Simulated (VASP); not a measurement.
# Li (Fm-3m) in VASP: a series of runs

Runs on Li. Level: SVWN5. Tasks: single point.

Everything below comes from runs of VASP 6.6.1. Logs are shortened: lines on timing, memory, paths and dates and some standing lists are left out, and cuts for length are marked.

### 1 The structure

The structure is cubic, space group Fm-3m (No. 225). Conventional cell: a = 4.374 Å, b = 4.374 Å, c = 4.374 Å, α = 90.00°, β = 90.00°, γ = 90.00°. Around Li (site symmetry m-3m) lie 12 Li at 3.09 Å.

This isn't the form of Li at room conditions, which is bcc.

### 2 Single point, SVWN5

INCAR

```
SYSTEM = Li
PREC = Accurate
ENCUT = 520
EDIFF = 1E-6
ISMEAR = -1
SIGMA = 0.1
LREAL = .FALSE.
LASPH = .TRUE.
NELM = 60
ALGO = Normal
ISIF = 2
LWAVE = .FALSE.
LCHARG = .TRUE.
GGA = VW
LELF = .TRUE.
LVHAR = .TRUE.
NBANDS = 8
```

KPOINTS

```
Automatic mesh
0
G
  10 10 10
  0 0 0
```

POSCAR

```
Li
1.0
    0.0000000000      2.1872210312      2.1872210312
    2.1872210312      0.0000000000      2.1872210312
    2.1872210312      2.1872210312      0.0000000000
Li
1
Direct
    0.0000000000      0.0000000000      0.0000000000
```

Potentials or basis: VASP PAW PBE potentials, release 64 (Li_sv).

On the command line:

```sh
> cat potpaw_PBE.64/Li_sv/POTCAR > POTCAR
> mpirun -np 1 vasp_std > vasp.out
```

OUTCAR:

```text
SYSTEM = Li
   PREC = Accurate
   ENCUT = 520
   EDIFF = 1E-6
   ISMEAR = -1
   LREAL = .FALSE.
   LASPH = .TRUE.
   NELM = 60
   ISIF = 2
   GGA = VW

 ion  position               nearest neighbor table
   1  0.000  0.000  0.000-

  LATTYP: Found a face centered cubic cell.
 ALAT       =     4.3744420624

  Lattice vectors:

 A1 = (   0.0000000000,   2.1872210312,   2.1872210312)
 A2 = (   2.1872210312,   0.0000000000,   2.1872210312)
 A3 = (   2.1872210312,   2.1872210312,   0.0000000000)

Analysis of symmetry for initial positions (statically):
=====================================================================
 Subroutine PRICEL returns:
 Original cell was already a primitive cell.

 Routine SETGRP: Setting up the symmetry group for a
 face centered cubic supercell.

 Subroutine GETGRP returns: Found 48 space group operations
 (whereof 48 operations were pure point group operations)
 out of a pool of 48 trial point group operations.

The static configuration has the point symmetry O_h .

Analysis of symmetry for dynamics (positions and initial velocities):
=====================================================================
 Subroutine PRICEL returns:
 Original cell was already a primitive cell.

 Routine SETGRP: Setting up the symmetry group for a
 face centered cubic supercell.

 Subroutine GETGRP returns: Found 48 space group operations
 (whereof 48 operations were pure point group operations)
 out of a pool of 48 trial point group operations.

The dynamic configuration has the point symmetry O_h .

 Subroutine INISYM returns: Found 48 space group operations
 (whereof 48 operations are pure point group operations),
 and found     1 'primitive' translations

----------------------------------------------------------------------------------------

                                     Primitive cell

  volume of cell :      20.9271

  direct lattice vectors                    reciprocal lattice vectors
     0.000000000  2.187221031  2.187221031    -0.228600582  0.228600582  0.228600582
     2.187221031  0.000000000  2.187221031     0.228600582 -0.228600582  0.228600582
     2.187221031  2.187221031  0.000000000     0.228600582  0.228600582 -0.228600582

  length of vectors
     3.093197646  3.093197646  3.093197646     0.395947822  0.395947822  0.395947822

  position of ions in fractional coordinates (direct lattice)
     0.000000000  0.000000000  0.000000000

  ion indices of the primitive-cell ions
   primitive index   ion index
                 1           1

----------------------------------------------------------------------------------------

 KPOINTS: Automatic mesh

Automatic generation of k-mesh.
 Grid dimensions read from file:
 generate k-points for:   10   10   10

 Generating k-lattice:

  Cartesian coordinates                     Fractional coordinates (reciprocal lattice)
    -0.022860058  0.022860058  0.022860058     0.100000000  0.000000000  0.000000000
     0.022860058 -0.022860058  0.022860058     0.000000000  0.100000000  0.000000000
     0.022860058  0.022860058 -0.022860058     0.000000000  0.000000000  0.100000000

  Length of vectors
     0.039594782  0.039594782  0.039594782

  Shift w.r.t. Gamma in fractional coordinates (k-lattice)
     0.000000000  0.000000000  0.000000000

 Subroutine IBZKPT returns following result:
 ===========================================

 Found     47 irreducible k-points:

 Following reciprocal coordinates:
            Coordinates               Weight
  0.000000  0.000000  0.000000      1.000000
  0.100000  0.000000  0.000000      8.000000
  0.200000  0.000000  0.000000      8.000000
  0.300000  0.000000  0.000000      8.000000
  0.400000  0.000000  0.000000      8.000000
  0.500000  0.000000  0.000000      4.000000
[... 16 lines left out ...]
  0.300000  0.300000  0.000000      6.000000
  0.400000  0.300000  0.000000     24.000000
 [... further k-points ...]
   k-points           NKPTS =     47   k-points in BZ     NKDIM =     47   number of bands    NBANDS=      8
   number of dos      NEDOS =    301   number of ions     NIONS =      1
   total plane-waves  NPLWV =  13824
   dimension x,y,z NGX =    24 NGY =   24 NGZ =   24
   dimension x,y,z NGXF=    48 NGYF=   48 NGZF=   48
   ions per type =               1
   NGX,Y,Z   is equivalent  to a cutoff of  12.90, 12.90, 12.90 a.u.
   NGXF,Y,Z  is equivalent  to a cutoff of  25.80, 25.80, 25.80 a.u.
 SYSTEM =  Li
   PREC   = accura    normal or accurate (medium, high low for compatibility)
   ISTART =      0    job   : 0-new  1-cont  2-samecut
   ICHARG =      2    charge: 1-file 2-atom 10-const
   ISPIN  =      1    spin polarized calculation?
   LNONCOLLINEAR =      F non collinear calculations
   LSORBIT =      F    spin-orbit coupling
   LASPH  =      T    aspherical Exc in radial PAW
   ENCUT  =  520.0 eV  38.22 Ry    6.18 a.u.   5.75  5.75  5.75*2*pi/ulx,y,z
   NELM   =     60;   NELMIN=  2; NELMDL= -5     # of ELM steps
   EDIFF  = 0.1E-05   stopping-criterion for ELM
   LREAL  =      F    real-space projection
   EDIFFG = 0.1E-04   stopping-criterion for IOM
   NSW    =      0    number of steps for IOM
   IBRION =     -1    ionic relax: 0-MD 1-quasi-New 2-CG
   NFREE  =      0    steps in history (QN), initial steepest desc. (CG)
   ISIF   =      2    stress and relaxation
   ISYM   =      2    0-nonsym 1-usesym 2-fastsym
   POTIM  = 0.5000    time-step for ionic-motion
   TEBEG  =    0.0;   TEEND  =   0.0 temperature during run
   PSTRESS=    0.0 pullay stress
   NELECT =       3.0000    total number of electrons
   NUPDOWN=      -1.0000    fix difference up-down
   EMIN   =  10.00;   EMAX   =-10.00  energy-range for DOS
   EFERMI =   0.00;   METHOD = LEGACY
   ISMEAR =    -1;   SIGMA  =   0.10  broadening in eV -4-tet -1-fermi 0-gaus
   EFERMI_NEDOS =   21; number of points for ismear=-14 and -15
   IALGO  =     38    algorithm
   IMIX   =      4    mixing-type and parameters
     AMIX     =   0.40;   BMIX     =  1.00
     AMIX_MAG =   1.60;   BMIX_MAG =  1.00
  volume/ion in A,a.u.               =      20.93       141.22
  Fermi-wavevector in a.u.,A,eV,Ry     =   0.856800  1.619116  9.988112  0.734106
  Thomas-Fermi vector in A             =   1.973756
   LORBIT       =      0    0 simple, 1 ext, 2 COOP (PROOUT), +10 PAW based schemes
   GGA     = VW    functional components
   LHFCALC =     F    Hartree Fock is set to
   AEXX    =    0.0000 exact exchange contribution
   IVDW    =     0    specifies the selected vdW correction
   LEPSILON=     F    determine dielectric tensor
   LRPA    =     F    only Hartree local field effects (RPA)
 non-spin polarized calculation
  energy-cutoff  :      520.00
  volume of cell :       20.93
 maximum number of plane-waves:       588
   NGX = 11   NGY = 11   NGZ = 11

 number of electron       3.0000000 magnetization

 Free energy of the ion-electron system (eV)
  ---------------------------------------------------
  ext. energy  EPLUGINS =         0.00000000
  ---------------------------------------------------
  free energy    TOTEN  =        -2.04027362 eV

  energy without entropy =       -2.02298996  energy(sigma->0) =       -2.03163179

 E-fermi :   0.3710     XC(G=0):  -7.0551

 val. band max:        0.1937720562   @ k =  -0.4000   0.1000   0.0000
 cond. band min:       0.4118045254   @ k =   0.5000   0.3000   0.1000
 fundamental gap:      0.2180324692
 Fermi energy:         0.3709546061

 k-point     1 :       0.0000    0.0000    0.0000
  band No.  band energies     occupation
      1     -45.1570      2.00000
      2      -3.0301      2.00000
      3      14.1074      0.00000
      4      14.1074      0.00000
      5      14.1074      0.00000
      6      18.3132      0.00000
      7      18.3132      0.00000
      8      18.3132      0.00000

 k-point     2 :       0.1000    0.0000    0.0000
  band No.  band energies     occupation
      1     -45.1554      2.00000
      2      -2.8565      2.00000
      3      12.5348      0.00000
      4      13.7822      0.00000
      5      13.7823      0.00000
      6      17.4548      0.00000
      7      18.9060      0.00000
      8      18.9060      0.00000

 k-point     3 :       0.2000    0.0000    0.0000
  band No.  band energies     occupation
      1     -45.1510      2.00000
      2      -2.3355      2.00000
      3       9.6180      0.00000
      4      13.2098      0.00000
      5      13.2098      0.00000
      6      17.7696      0.00000
      7      19.2680      0.00000
      8      19.2680      0.00000

 k-point     4 :       0.3000    0.0000    0.0000
  band No.  band energies     occupation
      1     -45.1454      2.00000
      2      -1.4775      2.00000
      3       6.8072      0.00000
      4      12.7729      0.00000
      5      12.7729      0.00000
      6      18.0083      0.00000
      7      18.0680      0.00000
      8      18.0680      0.00000

 k-point     5 :       0.4000    0.0000    0.0000
  band No.  band energies     occupation
      1     -45.1410      2.00000
      2      -0.3618      1.99869
      3       4.4727      0.00000
      4      12.5470      0.00000
      5      12.5470      0.00000
      6      17.0731      0.00000
      7      17.0731      0.00000
      8      17.5533      0.00000

 k-point     6 :       0.5000    0.0000    0.0000
  band No.  band energies     occupation
      1     -45.1392      2.00000
      2       0.4126      0.79468
      3       3.2861      0.00000
      4      12.4850      0.00000
      5      12.4850      0.00000
      6      16.7130      0.00000
      7      16.7130      0.00000
      8      17.3381      0.00000

 k-point     7 :       0.1000    0.1000    0.0000
  band No.  band energies     occupation
      1     -45.1548      2.00000
      2      -2.7981      2.00000
      3      12.8865      0.00000
      4      12.8865      0.00000
      5      14.0974      0.00000
      6      15.9115      0.00000
      7      19.6295      0.00000
      8      19.9441      0.00000

 k-point     8 :       0.2000    0.1000    0.0000
  band No.  band energies     occupation
      1     -45.1513      2.00000
      2      -2.3909      2.00000
      3      10.6443      0.00000
      4      12.0791      0.00000
      5      13.9166      0.00000
      6      15.8894      0.00000
      7      17.6521      0.00000
      8      20.9213      0.00000

 k-point     9 :       0.3000    0.1000    0.0000
  band No.  band energies     occupation
      1     -45.1461      2.00000
      2      -1.6385      2.00000
      3       7.7938      0.00000
      4      11.5829      0.00000
      5      13.3046      0.00000
      6      15.4577      0.00000
      7      18.0629      0.00000
      8      20.1926      0.00000

 k-point    10 :       0.4000    0.1000    0.0000
  band No.  band energies     occupation
      1     -45.1413      2.00000
      2      -0.5785      1.99985
      3       5.2701      0.00000
      4      11.4551      0.00000
      5      12.4676      0.00000
      6      14.8895      0.00000
      7      18.8942      0.00000
      8      19.7154      0.00000
[... 78 lines left out ...]
 k-point    18 :       0.4000    0.2000    0.0000
  band No.  band energies     occupation
      1     -45.1402      2.00000
      2      -0.4691      1.99955
      3       6.3571      0.00000
      4      10.2374      0.00000
      5      10.7314      0.00000
      6      14.1063      0.00000
      7      17.2177      0.00000
      8      21.7011      0.00000

 k-point    19 :       0.5000    0.2000    0.0000
  band No.  band energies     occupation
      1     -45.1372      2.00000
      2       0.7367      0.05030
      3       4.1875      0.00000
      4       9.6920      0.00000
      5      10.4223      0.00000
      6      14.2711      0.00000
      7      19.5290      0.00000
      8      20.5437      0.00000

 k-point    20 :      -0.4000    0.2000    0.0000
  band No.  band energies     occupation
      1     -45.1368      2.00000
      2       1.0899      0.00151
      3       3.6384      0.00000
      4       9.0738      0.00000
      5      11.0079      0.00000
      6      14.6586      0.00000
      7      19.7662      0.00000
      8      21.3138      0.00000

 k-point    21 :      -0.3000    0.2000    0.0000
  band No.  band energies     occupation
      1     -45.1393      2.00000
      2      -0.0728      1.97663
      3       5.3307      0.00000
      4       8.9171      0.00000
      5      11.9428      0.00000
      6      15.3673      0.00000
      7      19.3985      0.00000
      8      20.3467      0.00000

 k-point    22 :      -0.2000    0.2000    0.0000
  band No.  band energies     occupation
      1     -45.1435      2.00000
      2      -1.1655      2.00000
      3       7.3640      0.00000
      4       9.4569      0.00000
      5      13.0611      0.00000
      6      16.4352      0.00000
      7      18.9411      0.00000
      8      19.2077      0.00000

 k-point    23 :       0.3000    0.3000    0.0000
  band No.  band energies     occupation
      1     -45.1416      2.00000
      2      -0.9186      1.99999
      3       9.6937      0.00000
      4       9.6937      0.00000
      5      10.2165      0.00000
      6      12.1622      0.00000
      7      14.9979      0.00000
      8      25.3342      0.00000

 k-point    24 :       0.4000    0.3000    0.0000
  band No.  band energies     occupation
      1     -45.1381      2.00000
      2      -0.0454      1.96938
      3       7.6054      0.00000
      4       8.8429      0.00000
      5       9.3301      0.00000
      6      12.8733      0.00000
      7      15.4214      0.00000
      8      24.9595      0.00000

 [... further k-points ...]
[... 5 lines left out ...]
  --------------------------------------------------------------------------------------
  -------------------------------------------------------------------------------------
  Total       -0.1710970     -0.1710970     -0.1710970      0.0000000      0.0000000     -0.0000000
  in kB      -13.0992026    -13.0992026    -13.0992026      0.0000000      0.0000000     -0.0000000
  external PRESSURE =     -13.0992026 kB  Pullay stress =       0.0000000 kB

 VOLUME and BASIS-vectors are now :
 -----------------------------------------------------------------------------
  energy-cutoff  :      520.00
  volume of cell :       20.93
      direct lattice vectors                 reciprocal lattice vectors
     0.000000000  2.187221031  2.187221031    -0.228600582  0.228600582  0.228600582
     2.187221031  0.000000000  2.187221031     0.228600582 -0.228600582  0.228600582
     2.187221031  2.187221031  0.000000000     0.228600582  0.228600582 -0.228600582

 POSITION                                       TOTAL-FORCE (eV/Angst)
 -----------------------------------------------------------------------------------
      0.00000      0.00000      0.00000        -0.000000      0.000000      0.000000
 -----------------------------------------------------------------------------------
    total drift:                               -0.000000     -0.000000     -0.000000

  FREE ENERGIE OF THE ION-ELECTRON SYSTEM (eV)
  ---------------------------------------------------
  free  energy   TOTEN  =        -2.0402736224 eV

  energy  without entropy=       -2.0229899581  energy(sigma->0) =       -2.03163179
```

It took 5.2 s on 1 thread of AMD EPYC 7R13 (Zen 3), shared host; peak memory 0.09 GiB.

What came out:

| Quantity | Value |
| --- | --- |
| Free energy | -2.0403 eV |
| Band gap on the k mesh | none (metal or under the smearing width) |

Levels at points of the mesh, in eV from the Fermi level:
| k point | band 1 | band 2 | band 3 | band 4 | band 5 |
| --- | --- | --- | --- | --- | --- |
| (0.00, 0.00, 0.00) | -45.53 | -3.40 | 13.74 | 13.74 | 13.74 |
| (0.50, 0.00, 0.00) | -45.51 | 0.04 | 2.92 | 12.11 | 12.11 |
| (0.50, 0.50, 0.00) | -45.50 | 1.52 | 4.70 | 8.16 | 8.16 |

Caveat: the cutoff is under 1.25 times the usual one of these potentials, so pressure, stress and relaxed cells hold a basis-set (Pulay) error; the PAW data sets were made with another functional, which shifts forces and pressure a little.

### 3 Single point, SVWN5

This run uses another cell than the first one, of 21.35 Å³/atom, 1.020 times its volume.

INCAR

```
SYSTEM = Li
PREC = Accurate
ENCUT = 520
EDIFF = 1E-7
ISMEAR = -1
SIGMA = 0.1
LREAL = .FALSE.
LASPH = .TRUE.
NELM = 100
ALGO = Fast
ISIF = 2
LWAVE = .FALSE.
LCHARG = .FALSE.
GGA = VW
NBANDS = 8
```

KPOINTS is that of step 2.

POSCAR

```
Li
1.0
    0.0000000000      2.2020000000      2.2020000000
    2.2020000000      0.0000000000      2.2020000000
    2.2020000000      2.2020000000      0.0000000000
Li
1
Direct
    0.0000000000      0.0000000000      0.0000000000
```

Potentials or basis: VASP PAW PBE potentials, release 64 (Li_sv).

On the command line:

```sh
> cat potpaw_PBE.64/Li_sv/POTCAR > POTCAR
> mpirun -np 1 vasp_std > vasp.out
```

It took 8.5 s on 1 thread of AMD EPYC 7R13 (Zen 3), shared host; peak memory 0.09 GiB.

The run converged. Its results:

| Item | Value |
| --- | --- |
| Free energy | -2.0368 eV |
| Band gap on the k mesh | none (metal or under the smearing width) |

Levels at points of the mesh, in eV from the Fermi level:
```tsv
k point	band 1	band 2	band 3	band 4	band 5	band 6	band 7
(0.00, 0.00, 0.00)	-45.57	-3.38	13.54	13.54	13.54	17.71	17.71
(0.50, 0.00, 0.00)	-45.55	0.05	2.85	11.94	11.94	16.14	16.14
(0.50, 0.50, 0.00)	-45.54	1.51	4.63	8.05	8.05	10.41	14.72
```

Caveat: the cutoff is under 1.25 times the usual one of these potentials, so pressure, stress and relaxed cells hold a basis-set (Pulay) error; the PAW data sets were made with another functional, which shifts forces and pressure a little.

(Part 1 of 2 ends here.)
